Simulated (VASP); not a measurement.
# Zn3P (P4mm) in VASP: further runs, part 2 of 2

VASP 6.6.1. The steps go on from the part before.

### 3 Single point, PBEsol (all P atoms moved -0.300 Å, as atom 4 along Cartesian [0 0 1])

INCAR reads:

```
SYSTEM = Zn3P
ALGO = Normal
EDIFF = 1E-7
ENCUT = 520
GGA = PS
ISIF = 2
ISMEAR = 0
LASPH = .True.
LCHARG = .False.
LREAL = .False.
LWAVE = .False.
NBANDS = 28
NELM = 100
PREC = Accurate
SIGMA = 0.15
```

KPOINTS reads:

```
k-points
0
Gamma
  12 12 12
  0 0 0
```

POSCAR reads:

```
Zn3P
1.0
    3.8878919138      0.0000000000      0.0000000000
    0.0000000000      3.8878919138      0.0000000000
    0.0000000000      0.0000000000      3.8878919138
Zn P
3 1
Direct
    0.0000000000      0.5000000000      0.5000000000
    0.5000000000      0.0000000000      0.5000000000
    0.5000000000      0.5000000000      0.0000000000
    0.0000000000      0.0000000000     -0.0771626389
```

Potentials or basis: VASP PAW PBE potentials, release 64 (Zn, P).

Started as:

```
$ cat potpaw_PBE.64/Zn/POTCAR potpaw_PBE.64/P/POTCAR > POTCAR
$ mpirun -np 1 vasp_std > vasp.out
```

OUTCAR:

```text
SYSTEM = Zn3P
   EDIFF = 1E-7
   ENCUT = 520
   GGA = PS
   ISIF = 2
   ISMEAR = 0
   LASPH = .True.
   LREAL = .False.
   NELM = 100
   PREC = Accurate

 ion  position               nearest neighbor table
   1  0.000  0.500  0.500-   4 2.55   4 2.55   2 2.75   3 2.75   2 2.75   3 2.75   2 2.75   3 2.75
                             3 2.75   2 2.75   4 2.97   4 2.97
   2  0.500  0.000  0.500-   4 2.55   4 2.55   1 2.75   3 2.75   1 2.75   3 2.75   3 2.75   1 2.75
                             3 2.75   1 2.75   4 2.97   4 2.97
   3  0.500  0.500  0.000-   1 2.75   2 2.75   1 2.75   2 2.75   2 2.75   2 2.75   1 2.75   1 2.75
                             4 2.77   4 2.77   4 2.77   4 2.77
   4  0.000  0.000  0.923-   1 2.55   2 2.55   1 2.55   2 2.55   3 2.77   3 2.77   3 2.77   3 2.77
                             2 2.97   1 2.97   2 2.97   1 2.97

  LATTYP: Found a simple cubic cell.
 ALAT       =     3.8878919138

  Lattice vectors:

 A1 = (   3.8878919138,   0.0000000000,   0.0000000000)
 A2 = (   0.0000000000,   3.8878919138,   0.0000000000)
 A3 = (   0.0000000000,   0.0000000000,   3.8878919138)

Analysis of symmetry for initial positions (statically):
=====================================================================
 Subroutine PRICEL returns:
 Original cell was already a primitive cell.

 Routine SETGRP: Setting up the symmetry group for a
 simple cubic supercell.

 Subroutine GETGRP returns: Found  8 space group operations
 (whereof  8 operations were pure point group operations)
 out of a pool of 48 trial point group operations.

The static configuration has the point symmetry C_4v.

Analysis of symmetry for dynamics (positions and initial velocities):
=====================================================================
 Subroutine PRICEL returns:
 Original cell was already a primitive cell.

 Routine SETGRP: Setting up the symmetry group for a
 simple cubic supercell.
[... 121 lines left out ...]
   NUPDOWN=      -1.0000    fix difference up-down
   EMIN   =  10.00;   EMAX   =-10.00  energy-range for DOS
   EFERMI =   0.00;   METHOD = LEGACY
   ISMEAR =     0;   SIGMA  =   0.15  broadening in eV -4-tet -1-fermi 0-gaus
   EFERMI_NEDOS =   21; number of points for ismear=-14 and -15
   IALGO  =     38    algorithm
   IMIX   =      4    mixing-type and parameters
     AMIX     =   0.40;   BMIX     =  1.00
     AMIX_MAG =   1.60;   BMIX_MAG =  1.00
  volume/ion in A,a.u.               =      14.69        99.15
  Fermi-wavevector in a.u.,A,eV,Ry     =   1.451962  2.743810 28.683718  2.108194
  Thomas-Fermi vector in A             =   2.569399
   LORBIT       =      0    0 simple, 1 ext, 2 COOP (PROOUT), +10 PAW based schemes
   GGA     = PS    functional components
   LHFCALC =     F    Hartree Fock is set to
   AEXX    =    0.0000 exact exchange contribution
   IVDW    =     0    specifies the selected vdW correction
   LEPSILON=     F    determine dielectric tensor
   LRPA    =     F    only Hartree local field effects (RPA)
 non-spin polarized calculation
 Gauss-broadening in eV      SIGMA  =   0.15
  energy-cutoff  :      520.00
  volume of cell :       58.77
 maximum number of plane-waves:      1622
 NGX is ok and might be reduce to    30
   NGX = 15   NGY = 15   NGZ = 15

 number of electron      40.9999893 magnetization

 Free energy of the ion-electron system (eV)
  ---------------------------------------------------
  ext. energy  EPLUGINS =         0.00000000
  ---------------------------------------------------
  free energy    TOTEN  =        -9.86383050 eV

  energy without entropy =       -9.85173536  energy(sigma->0) =       -9.85778293

 E-fermi :   4.9704     XC(G=0): -11.7654

 val. band max:        4.9688688360   @ k =   0.3333   0.3333   0.2500
 cond. band min:       4.9752083096   @ k =   0.0833   0.0000   0.5000
 fundamental gap:      0.0063394736
 Fermi energy:         4.9703931664

 k-point     1 :       0.0000    0.0000    0.0000
  band No.  band energies     occupation
      1      -8.3464      2.00000
      2      -3.8154      2.00000
      3      -3.3656      2.00000
      4      -3.3656      2.00000
      5      -3.3583      2.00000
      6      -3.3410      2.00000
[... 733 lines left out ...]
     27      11.7378      0.00000
     28      12.1242      0.00000

 [... further k-points ...]
[... 5 lines left out ...]
  --------------------------------------------------------------------------------------
  -------------------------------------------------------------------------------------
  Total        0.3762720      0.3762720      1.1799393      0.0000000      0.0000000      0.0000000
  in kB       10.2581705     10.2581705     32.1682688      0.0000000      0.0000000      0.0000000
  external PRESSURE =      17.5615366 kB  Pullay stress =       0.0000000 kB

 VOLUME and BASIS-vectors are now :
 -----------------------------------------------------------------------------
  energy-cutoff  :      520.00
  volume of cell :       58.77
      direct lattice vectors                 reciprocal lattice vectors
     3.887891914  0.000000000  0.000000000     0.257208796  0.000000000  0.000000000
     0.000000000  3.887891914  0.000000000     0.000000000  0.257208796  0.000000000
     0.000000000  0.000000000  3.887891914     0.000000000  0.000000000  0.257208796

 POSITION                                       TOTAL-FORCE (eV/Angst)
 -----------------------------------------------------------------------------------
      0.00000      1.94395      1.94395         0.000000      0.000000     -0.335289
      1.94395      0.00000      1.94395        -0.000000      0.000000     -0.335289
      1.94395      1.94395      0.00000        -0.000000      0.000000      0.503889
      0.00000      0.00000      3.58789        -0.000000      0.000000      0.166689
 -----------------------------------------------------------------------------------
    total drift:                                0.000000      0.000000     -0.000082

  FREE ENERGIE OF THE ION-ELECTRON SYSTEM (eV)
  ---------------------------------------------------
  free  energy   TOTEN  =        -9.8638305027 eV

  energy  without entropy=       -9.8517353558  energy(sigma->0) =       -9.85778293
```

OSZICAR:

```text
N       E                     dE             d eps       ncg     rms          rms(c)
DAV:   1     0.237924483981E+03    0.23792E+03   -0.19424E+04 11016   0.209E+03
DAV:   2     0.590120678465E+01   -0.23202E+03   -0.22603E+03 10996   0.379E+02
DAV:   3    -0.102675906613E+02   -0.16169E+02   -0.15991E+02 12128   0.106E+02
DAV:   4    -0.105626643658E+02   -0.29507E+00   -0.29460E+00 12240   0.134E+01
DAV:   5    -0.105659609731E+02   -0.32966E-02   -0.32962E-02 12112   0.131E+00    0.768E+00
DAV:   6    -0.989685918728E+01    0.66910E+00   -0.31303E+00 13752   0.343E+01    0.585E+00
DAV:   7    -0.987739421236E+01    0.19465E-01   -0.35304E-01 12076   0.731E+00    0.292E+00
DAV:   8    -0.986457999111E+01    0.12814E-01   -0.20752E-02 12184   0.136E+00    0.456E-01
DAV:   9    -0.986383931504E+01    0.74068E-03   -0.13160E-03 14688   0.104E+00    0.114E-01
DAV:  10    -0.986382383390E+01    0.15481E-04   -0.42087E-04 16196   0.454E-01    0.543E-02
DAV:  11    -0.986383332713E+01   -0.94932E-05   -0.13025E-04 11640   0.138E-01    0.118E-02
DAV:  12    -0.986383058096E+01    0.27462E-05   -0.15655E-05 13644   0.663E-02    0.393E-03
DAV:  13    -0.986383047882E+01    0.10213E-06   -0.14571E-06 11848   0.929E-03    0.136E-03
DAV:  14    -0.986383050269E+01   -0.23863E-07   -0.10108E-07  6628   0.546E-03
   1 F= -.98638305E+01 E0= -.98577829E+01  d E =-.120951E-01
```

Wall time 3.3 min (1 thread of AMD EPYC 9R14 (Zen 4), shared host); peak memory 0.33 GiB.

Results:

```yaml
Free_energy: -9.8638 eV
Pressure: 1.8 GPa
Largest_force: 0.504 eV/Å
```

Forces in eV/Å, atoms in the order of the input:
```
Zn   0.000  0.000 -0.335
Zn   0.000  0.000 -0.335
Zn   0.000  0.000  0.504
P    0.000  0.000  0.167
```

Stress tensor (GPa, compression positive):
```
1.03 0.00 0.00
0.00 1.03 0.00
0.00 0.00 3.22
```

Caveat: the cell differs from its parent crystal (all P atoms moved -0.300 Å, as atom 4 along Cartesian [0 0 1]); the PAW data sets were made with another functional, which shifts forces and pressure a little.

### 4 Single point, PBEsol (all P atoms moved -0.150 Å, as atom 4 along Cartesian [0 0 1])

INCAR reads:

```
SYSTEM = Zn3P
PREC = Accurate ; ENCUT = 520
EDIFF = 1E-6 ; ISMEAR = 0
SIGMA = 0.15 ; LREAL = .FALSE.
LASPH = .TRUE. ; NELM = 100
ALGO = Normal ; ISIF = 2
LWAVE = .FALSE. ; LCHARG = .FALSE.
GGA = PS ; NBANDS = 28
```

KPOINTS reads:

```
Automatic mesh
0
G
  12 12 12
  0 0 0
```

POSCAR: that of step 3 with these lines changed.

```diff
@@ -11,2 +11,2 @@
     0.5000000000      0.5000000000      0.0000000000
-    0.0000000000      0.0000000000     -0.0771626389
+    0.0000000000      0.0000000000     -0.0385813195
```

Started as:

```
$ cat potpaw_PBE.64/Zn/POTCAR potpaw_PBE.64/P/POTCAR > POTCAR
$ mpirun -np 1 vasp_std > vasp.out
```

It took 2.7 min on 1 thread of AMD EPYC 9R14 (Zen 4), shared host; peak memory 0.33 GiB.

The run converged. Its results:

| Quantity | Value |
| --- | --- |
| Free energy | -9.8755 eV |
| Pressure | 0.7 GPa |
| Largest force | 0.261 eV/Å |

Forces in eV/Å, atoms in the order of the input:
```
Zn   0.000  0.000 -0.141
Zn   0.000  0.000 -0.141
Zn   0.000  0.000  0.261
P    0.000  0.000  0.020
```

Stress tensor (GPa, compression positive):
```
0.47 0.00 0.00
0.00 0.47 0.00
0.00 0.00 1.09
```

Levels at points of the mesh, in eV from the Fermi level:
```
           k point  band 16  band 17  band 18  band 19  band 20  band 21  band 22  band 23  band 24  band 25
(0.00, 0.00, 0.00)    -7.06    -3.77    -3.63    -3.63    -3.45     0.52     0.57     4.48     4.48     4.57
(0.50, 0.00, 0.00)    -7.29    -7.06    -1.91    -1.73    -1.56     0.77     1.12     1.53     2.16     2.94
(0.00, 0.00, 0.50)    -7.30    -7.06    -1.77    -1.75    -1.75     1.13     1.16     1.16     2.08     3.03
(0.50, 0.50, 0.00)    -7.22    -5.83    -5.83    -5.75    -0.71     1.51     3.03     3.03     3.59     3.59
(0.00, 0.50, 0.50)    -7.23    -6.03    -5.81    -5.55    -0.64     1.32     3.14     3.17     3.41     3.47
(0.50, 0.50, 0.50)    -6.65    -5.46    -5.46    -5.38    -3.37    -2.28    -2.28    -2.27     8.39     8.39
```

Caveat: the cell differs from its parent crystal (all P atoms moved -0.150 Å, as atom 4 along Cartesian [0 0 1]); the PAW data sets were made with another functional, which shifts forces and pressure a little.
